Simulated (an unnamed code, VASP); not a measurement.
# HC28N3: VASP beside the unnamed code, part 2 of 2

Wanted: the spread between two codes on one cell, functional and k mesh. The cell is taken from a series of runs on this material, whose earlier steps may have relaxed, scaled, displaced or heated it; both programs get it as it stands.

VASP 6.6.1 and the unnamed code.

So far. Step 2 (VASP: single point, HSE06): The run ends at a pressure of -7.44 GPa, with forces up to 4.5 eV/Å.

## 3. The unnamed code: single point, HSE06

Level of this step: the unnamed code beside VASP: Kohn-Sham DFT, plane waves, HSE06 (unnamed code).

The unnamed code runs on its default PAW (the set named soft_2) files.

The same cell, functional, mesh and smearing now go to the unnamed code.

input.yaml

```yaml
crystal:
  lattice:
    - [-3.57158176, 3.57158176, 3.57158176]
    - [3.57158176, -3.57158176, 3.57158176]
    - [3.57158176, 3.57158176, -3.57158176]
  atoms:
    - { symbol: C, position: [-0.000656012, -0.000241898, 0.498930435] }
    - { symbol: C, position: [0.00091255, 0.258063596, 0.257368693] }
    - { symbol: C, position: [-0.000655957, 0.49962734, -0.000936853] }
    - { symbol: C, position: [0.001958218, 0.755061677, 0.754365519] }
    - { symbol: C, position: [0.257649733, 0.00132381, 0.257368312] }
    - { symbol: C, position: [0.257649347, 0.258062807, 0.000629701] }
    - { symbol: C, position: [0.242484357, 0.498790418, 0.740879842] }
    - { symbol: C, position: [0.242484048, 0.741574091, 0.498095391] }
    - { symbol: C, position: [0.499212864, -0.000240982, -0.000936503] }
    - { symbol: C, position: [0.498375892, 0.242895449, 0.740877451] }
    - { symbol: C, position: [0.498376537, 0.741574484, 0.242201518] }
    - { symbol: C, position: [0.754649501, 0.002371946, 0.754367765] }
    - { symbol: C, position: [0.741160871, 0.242896299, 0.498094346] }
    - { symbol: C, position: [0.741159901, 0.498790149, 0.242200858] }
    - { symbol: C, position: [0.75464677, 0.755060693, 0.001673584] }
    - { symbol: C, position: [0.005740808, 0.00615312, 0.256286661] }
    - { symbol: C, position: [0.005742556, 0.256984822, 0.00546035] }
    - { symbol: C, position: [-0.005420249, 0.499382259, 0.749963105] }
    - { symbol: C, position: [-0.005420908, 0.750658314, 0.498685942] }
    - { symbol: C, position: [0.256569281, 0.006154195, 0.005460167] }
    - { symbol: C, position: [0.248142538, 0.248555289, 0.740971867] }
    - { symbol: "N", position: [0.223848526, 0.499613952, 0.498919559] }
    - { symbol: C, position: [0.248143831, 0.741667954, 0.24786157] }
    - { symbol: C, position: [0.498969182, -0.005006184, 0.749963464] }
    - { symbol: "N", position: [0.499198944, 0.224262231, 0.49891675] }
    - { symbol: "N", position: [0.499198456, 0.499613436, 0.223565586] }
    - { symbol: C, position: [0.498968682, 0.75065882, -0.005702793] }
    - { symbol: C, position: [0.75024485, -0.005006297, 0.498687837] }
    - { symbol: C, position: [0.741255073, 0.248556444, 0.247860873] }
    - { symbol: C, position: [0.750243375, 0.499381466, -0.005702946] }
    - { symbol: C, position: [0.768048549, 0.768460824, 0.767764625] }
    - { symbol: H, position: [0.559229224, 0.559647322, 0.558939996] }
basis:
  ecutwfc: 420
  xc_grid: 2
hamiltonian:
  xc: hse06
kpoints:
  mp_grid: { grid: [1, 1, 1] }
scf:
  occupations: { method: fermi_dirac, width: 0.01 }
  max_iter: 120
output:
  forces: true
checkpoint:
  read: "../relax.run"
```

Started as:

```bash
$ dft run input.yaml --threads 2 --pin off --max-ram 3768MiB --backend cpu --events-out ev --progress --plain --runs-dir out
```

Numbers of over 12 decimals in the logs are rounded to 6 here.

The log of the run:

```text
Warning: the atoms were moved onto the symmetric positions of the space group found under crystal.symmetry.tolerance 1.0e-5 (fractional; no operation is sought that the atoms, as they stand in a round, miss by more than twice it, and no atom is moved by as much as it), and the run uses the moved positions. Before a round's move an operation carried an atom to 1.17e-4 Å from where it should land, the largest such dist [...]
Warning: checkpoint.read: the run can stay near the saved state's solution: 15 site(s) moved relative to the saved geometry (max |Δs| = 3.421e-2 fractional); the SCF starts from the saved state under `checkpoint.density_extrapolation: transplant`, in force with no word given; its orbitals are not used off its sites. A run without `checkpoint.read` takes nothing of the state. A lower free energy from it at the same positions (and U, V and field ramp, if any) shows a solution that this start missed, and an equal or higher one rules none out (checkpoint.read, Limitations, in the input reference)
[...]
PAW one-centre angular grid: N, 110 points (default); XC on 64 Gauss nodes
PAW one-centre angular grid: H, 110 points (default); XC on 64 Gauss nodes
Initial density: read from a saved state, or passed on in memory by an earlier SCF of this step, an earlier step, the calling program or the single point that the run made first, carried with its atoms to this geometry
Initial wavefunctions: pseudopotential atomic-orbital guess
Functional: x = pbe(κ = 0.804, μ = 0.219515), c = pbe(β = 0.066725), warm-up for x = pbe(κ = 0.804, μ = 0.219515) + 0.25 (exact − pbe) at short range (hse, ω = 0.207870 Å⁻¹), c = pbe(β = 0.066725); HSE06 as pw.x's `hse` composes it (authors' and Libxc's form: `xc: wpbeh`)
iter 1 solved again at ethr=1.81e-4 eV; its pass at ethr=1.00e-1 eV (dr2=2.32e-1 eV) is discarded
SCF iter   1: F=—  HF=-8182.043300 eV  |F-HF|=—  |Δ(HF+E_count)|=         —  Δρ=1.60e-2  dr2=2.33e-1  ethr=1.81e-4  ⟨swp⟩=15.0  Hψ=584  notcnv=0
preconditioner: auto → none  [insulator: Δε(μ)=3.649 eV  Ē_g=16.830 eV  σ=0.010 eV  W_gap=1.00  n_scr=54 (ndim 8)  ℏωp=31.1 eV  f_vac=0.000  D(μ)=0.00/eV (n_scr^D=0)]
SCF iter   2: F=—  HF=-8181.989484 eV  |F-HF|=—  |Δ(HF+E_count)|=   5.38e-2  Δρ=7.02e-3  dr2=3.93e-2  ethr=1.81e-4  ⟨swp⟩=5.0  Hψ=252  notcnv=0
SCF iter   3: F=—  HF=-8181.986336 eV  |F-HF|=—  |Δ(HF+E_count)|=   3.15e-3  Δρ=2.96e-3  dr2=1.28e-2  ethr=3.07e-5  ⟨swp⟩=5.0  Hψ=272  notcnv=0
iter 4 solved again at ethr=6.11e-7 eV; its pass at ethr=9.97e-6 eV (dr2=7.83e-4 eV) is discarded
SCF iter   4: F=-8181.983660 eV  HF=-8181.984099 eV  |F-HF|=4.39e-4  |Δ(HF+E_count)|=   2.24e-3  Δρ=7.92e-4  dr2=7.88e-4  ethr=6.11e-7  ⟨swp⟩=2.0  Hψ=423  notcnv=0
SCF 1 stopped early in 4 iterations: F = -8181.983660 eV  dr2 = 7.88e-4
  greatest PAW one-centre occupation: 0.774 electrons in one spin orbital (limit 2), on the N atom at site 21 (counted from 0), in its partial waves of l = 0
Initial density: handed on by an earlier stage of this run
Initial wavefunctions: those handed on with the density
Functional: x = pbe(κ = 0.804, μ = 0.219515) + 0.25 (exact − pbe) at short range (hse, ω = 0.207870 Å⁻¹), c = pbe(β = 0.066725); HSE06 as pw.x's `hse` composes it (authors' and Libxc's form: `xc: wpbeh`)
Exchange kernel: α = 0.2500, screened, ω = 0.2079 Å⁻¹, Wigner–Seitz truncation, v(0) = 558.9497 eV·Å³, q-mesh 1×1×1, nearest image of the exchange supercell L = 6.19 Å, pair-density grid 36×36×36, without the augmentation charges, whose exchange is taken in its separable form (the finest that the files' search goes to)
Frozen-core exchange: fock
SCF iter   1: F=—  HF=-8183.837470 eV  |F-HF|=—  |Δ(HF+E_count)|=         —  Δρ=1.03e-2  dr2=9.57e-2  ethr=6.16e-6  ⟨swp⟩=8.0  Hψ=474  notcnv=0
preconditioner: auto → none  [insulator: Δε(μ)=5.146 eV  Ē_g=19.267 eV  σ=0.010 eV  W_gap=1.00  n_scr=54 (ndim 8)  ℏωp=31.1 eV  f_vac=0.000  D(μ)=0.00/eV (n_scr^D=0)]
SCF iter   2: F=—  HF=-8183.796711 eV  |F-HF|=—  |Δ(HF+E_count)|=   4.08e-2  Δρ=3.12e-3  dr2=8.83e-3  ethr=6.16e-6  ⟨swp⟩=5.0  Hψ=314  notcnv=0
SCF iter   3: F=—  HF=-8183.829639 eV  |F-HF|=—  |Δ(HF+E_count)|=   3.29e-2  Δρ=1.48e-3  dr2=2.29e-3  ethr=5.49e-6  ⟨swp⟩=5.0  Hψ=303  notcnv=0
SCF iter   4: F=—  HF=-8183.828991 eV  |F-HF|=—  |Δ(HF+E_count)|=   6.48e-4  Δρ=3.14e-4  dr2=1.84e-4  ethr=1.77e-6  ⟨swp⟩=3.0  Hψ=231  notcnv=0
SCF iter   5: F=—  HF=-8183.828955 eV  |F-HF|=—  |Δ(HF+E_count)|=   3.57e-5  Δρ=1.45e-4  dr2=6.13e-5  ethr=1.22e-7  ⟨swp⟩=3.0  Hψ=189  notcnv=0
SCF iter   6: F=—  HF=-8183.829412 eV  |F-HF|=—  |Δ(HF+E_count)|=   4.56e-4  Δρ=2.05e-4  dr2=6.18e-5  ethr=1.65e-8  ⟨swp⟩=4.0  Hψ=267  notcnv=0
SCF iter   7: F=-8183.829389 eV  HF=-8183.829394 eV  |F-HF|=5.02e-6  |Δ(HF+E_count)|=   1.81e-5  Δρ=6.62e-5  dr2=7.27e-6  ethr=1.65e-8  ⟨swp⟩=4.0  Hψ=206  notcnv=0
SCF 2 stopped early in 7 iterations: F = -8183.829389 eV  dr2 = 7.27e-6
  Residual-converged pass: ⟨swp⟩=4.0  Hψ=230  notcnv=0  max |occ|·‖R‖ = 5.9e-6 eV (tolerance 6.7e-6 eV)  dr2=7.28e-6  dr2_onsite=1.01e-7  max |Δocc| = 0.0e0
  greatest PAW one-centre occupation: 0.777 electrons in one spin orbital (limit 2), on the N atom at site 21 (counted from 0), in its partial waves of l = 0
hybrid outer 1: dexx = +3.804e-2 eV, tail = 2.63e-5 eV
Exchange kernel: α = 0.2500, screened, ω = 0.2079 Å⁻¹, Wigner–Seitz truncation, v(0) = 558.9497 eV·Å³, q-mesh 1×1×1, nearest image of the exchange supercell L = 6.19 Å, pair-density grid 36×36×36, without the augmentation charges, whose exchange is taken in its separable form (the finest that the files' search goes to)
Frozen-core exchange: fock
SCF iter   1: F=—  HF=-8183.829078 eV  |F-HF|=—  |Δ(HF+E_count)|=         —  Δρ=3.46e-5  dr2=1.53e-6  ethr=1.03e-7  ⟨swp⟩=5.0  Hψ=259  notcnv=0
preconditioner: auto → none  [insulator: Δε(μ)=5.173 eV  Ē_g=19.276 eV  σ=0.010 eV  W_gap=1.00  n_scr=54 (ndim 8)  ℏωp=31.1 eV  f_vac=0.000  D(μ)=0.00/eV (n_scr^D=0)]
SCF iter   2: F=—  HF=-8183.829078 eV  |F-HF|=—  |Δ(HF+E_count)|=   3.83e-7  Δρ=9.15e-6  dr2=8.60e-8  ethr=1.07e-9  ⟨swp⟩=3.0  Hψ=193  notcnv=0
SCF iter   3: F=—  HF=-8183.829078 eV  |F-HF|=—  |Δ(HF+E_count)|=   4.75e-7  Δρ=6.50e-6  dr2=8.92e-8  ethr=2.84e-11  ⟨swp⟩=4.0  Hψ=307  notcnv=0
SCF iter   4: F=-8183.829078 eV  HF=-8183.829078 eV  |F-HF|=6.62e-10  |Δ(HF+E_count)|=   2.85e-8  Δρ=7.29e-7  dr2=1.63e-9  ethr=2.84e-11  ⟨swp⟩=3.0  Hψ=210  notcnv=0
SCF 3 converged in 4 iterations: F = -8183.829078 eV  dr2 = 1.63e-9
  Residual-converged pass: ⟨swp⟩=3.0  Hψ=167  notcnv=0  max |occ|·‖R‖ = 1.7e-6 eV (tolerance 1.8e-6 eV)  dr2=1.63e-9  dr2_onsite=2.35e-11  max |Δocc| = 0.0e0
hybrid outer 2: dexx = +5.216e-7 eV, tail = 3.99e-9 eV, Δε = 1.04e-3 eV (about 1.63e-5 eV left of the loop's levels), ΔF = 1.65e-3 eV/Å (tail 1.29e-4)
hybrid SCF converged: 2 outer / 11 inner (+4 warm-up), last move |dexx| = 5.22e-7 eV, tail = 3.99e-9 eV
Stability not checked: this state was not tested for a lower state beside it, because the functional holds exact exchange (a hybrid, or Hartree-Fock), whose exchange loop this test does not read (fock_operator; see scf.lower_state_search)
Free energy (F): -8183.829078 eV
Frozen-core exchange: fock
Harris-Foulkes:  -8183.829078 eV  (|F-HF|=6.62e-10)
Internal energy: -8183.829078 eV  (E = F + TS)
E sigma→0 (E₀):  -8183.829078 eV
Fermi energy:    15.030487 eV
--- Per-component energies (eV) ---
  E_band       = 287.712912
  E_kinetic    = 2996.573986
  E_local      = -2317.125013  (includes V_loc(G=0)·N_el)
  E_nonlocal   = 863.841089
  E_hartree    = 553.804372
  E_xc         = -1254.250726
  E_vxc        = -1545.849502  (∫ρ·V_xc dr)
  E_exx        = -298.888800  (= α·E_x^exact, valence–valence)
  E_paw        = -3157.771927  (= ΣΔE_a)
  E_vpaw       = -219.558304  (= ΣTr[D̂ρ^β])
  E_aug_tail   = -0.000462  (compensation charges beyond the density's cutoff)
  E_ewald      = -5569.463045
  E_core_change = -0.548551  (= ΣΔE_core)
  E_smearing   = -0.000000  (= −TS)
  E_closure    = 0.000000  (closes the sum)
  Σ components = -8183.829078   (vs F -8183.829078, Δ=9.09e-13)
--- Forces (eV/Å), atoms counted from 1 ---
  atom   1  C      0.00677876     0.00677876     0.03239466
  atom   2  C     -0.03882215    -0.06648417    -0.06648417
  atom   3  C      0.00677876     0.03239466     0.00677876
  atom   4  C      0.11903494    -0.07342905    -0.07342905
  atom   5  C     -0.06648417    -0.03882215    -0.06648417
  atom   6  C     -0.06648417    -0.06648417    -0.03882215
  atom   7  C      0.01220633     0.03466671    -0.01964250
  atom   8  C      0.01220633    -0.01964250     0.03466671
  atom   9  C      0.03239466     0.00677876     0.00677876
  atom  10  C      0.03466671     0.01220633    -0.01964250
  atom  11  C      0.03466671    -0.01964250     0.01220633
  atom  12  C     -0.07342905     0.11903494    -0.07342905
  atom  13  C     -0.01964250     0.01220633     0.03466671
  atom  14  C     -0.01964250     0.03466671     0.01220633
  atom  15  C     -0.07342905    -0.07342905     0.11903494
  atom  16  C      0.12183530     0.12183530    -0.00464292
  atom  17  C      0.12183530    -0.00464292     0.12183530
  atom  18  C      0.02302153    -0.04508301     0.00263434
  atom  19  C      0.02302153     0.00263434    -0.04508301
  atom  20  C     -0.00464292     0.12183530     0.12183530
  atom  21  C      0.00153056     0.00153056    -0.00760809
  atom  22  N     -0.04701993    -0.05724976    -0.05724976
  atom  23  C      0.00153056    -0.00760809     0.00153056
  atom  24  C     -0.04508301     0.02302153     0.00263434
  atom  25  N     -0.05724976    -0.04701993    -0.05724976
  atom  26  N     -0.05724976    -0.05724976    -0.04701993
  atom  27  C     -0.04508301     0.00263434     0.02302153
  atom  28  C      0.00263434     0.02302153    -0.04508301
  atom  29  C     -0.00760809     0.00153056     0.00153056
  atom  30  C      0.00263434    -0.04508301     0.02302153
  atom  31  C     -2.58544498    -2.58544498    -2.58544498
  atom  32  H      2.65051748     2.65051748     2.65051748
  max |Σ_I F_I| component: 2.09e-5 eV/Å
--- Band table (eV) ---
  k-point 0: bands = ["-11.8785", "-9.3165", "-9.3165", "-7.5693", "-6.7565", "-6.7565", "-6.6842", "-6.6243", "-6.6243", "-6.4517", "-6.3208", "-6.3208", "-5.4046", "-2.6194", "-2.6194", "-2.2162", "-2.2162", "-1.9537", "-0.7258", "1.6510", "1.6884", "1.6884", "1.8096", "2.0366", "2.0366", "2.2748", "2.2929", "2.2929", "2.6296", "2.6296", "3.1863", "3.1863", "3.2987", "3.4345", "3.5598", "3.5598", "3.8449", "3.8988" [...]
  guard bands above this table: 30 of the run's 96 bands. The solve was not asked for them (output.publish_guard_bands: true or output.eigenvalues: true publishes all)
```

Wall time 10 s (2 threads of Arm Neoverse V1, shared host); peak memory 0.53 GiB.

Reading the cycles: dr2 is the Hartree energy of the density residual (eV), the measure of convergence; HF is the Harris–Foulkes estimate of the energy, which meets the free energy F at convergence.

## 4. Side by side

Known differences besides the potentials themselves: exact exchange at q = 0 is treated differently, which shows on coarse meshes; VASP keeps PBE cores, the unnamed code makes them for the functional; the cutoff is 420 eV in the unnamed code and 520 eV in VASP (PREC = Accurate, projectors in real space); VASP takes a coarser grid for exact exchange (PRECFOCK = Fast). Total energies have different zeros and are not compared.

Both answers:

| quantity | unnamed code | VASP | difference |
| --- | --- | --- | --- |
| gap on the k mesh (eV) | 5.172 | 5.293 | -0.120 |

Forces on 9 of the 32 atoms, those with the largest forces and the largest differences (eV/Å; atoms numbered as in POSCAR):

| atom | unnamed code x, y, z | VASP x, y, z |
| --- | --- | --- |
| C4 | 0.119, -0.073, -0.073 | 0.117, -0.071, -0.070 |
| C6 | -0.066, -0.066, -0.039 | -0.071, -0.071, -0.074 |
| C12 | -0.073, 0.119, -0.073 | -0.071, 0.117, -0.070 |
| C16 | 0.122, 0.122, -0.005 | 0.122, 0.122, 0.011 |
| C17 | 0.122, -0.005, 0.122 | 0.121, 0.013, 0.123 |
| C20 | -0.005, 0.122, 0.122 | 0.013, 0.121, 0.123 |
| C28 | -2.585, -2.585, -2.585 | -2.594, -2.594, -2.593 |
| N31 | -0.057, -0.057, -0.047 | -0.034, -0.034, -0.060 |
| H32 | 2.651, 2.651, 2.651 | 2.621, 2.621, 2.621 |

The forces differ by 14 meV/Å r.m.s., which is 2.2 % of the r.m.s. force of 0.654 eV/Å (both taken over all components). A gap on the mesh is an upper bound, since the band edges may lie between its points.

## 5. Results

| Property | Result |
| --- | --- |
| difference in gap on the k mesh (single point, HSE06) | -0.12 eV |
| r.m.s. force difference (single point, HSE06) | 2.2 % of the r.m.s. force |

**Reading.** The difference in gap on the k mesh is -0.12 eV (single point, HSE06), beyond the 0.08 eV picked in this series as the mark of a large difference. What causes the difference of the single point, HSE06 pair stays open here. How closely two codes agree says nothing of how well the functional describes the real material.

[Lines on the potential files, build, host, timing and source positions are cut from VASP's logs without a mark.]

[Logs are printed without paths, hosts, clocks, repeated set-up lines and the standing remarks that a program may print on its own settings, such as how far it seeks lower states.]

[Hosts, paths, dates, database ids (printed as entryN), source tags and the programs' standing remarks are cut or masked in the printed files.]

[VASP runs that did not converge can be left out without a line of their own.]
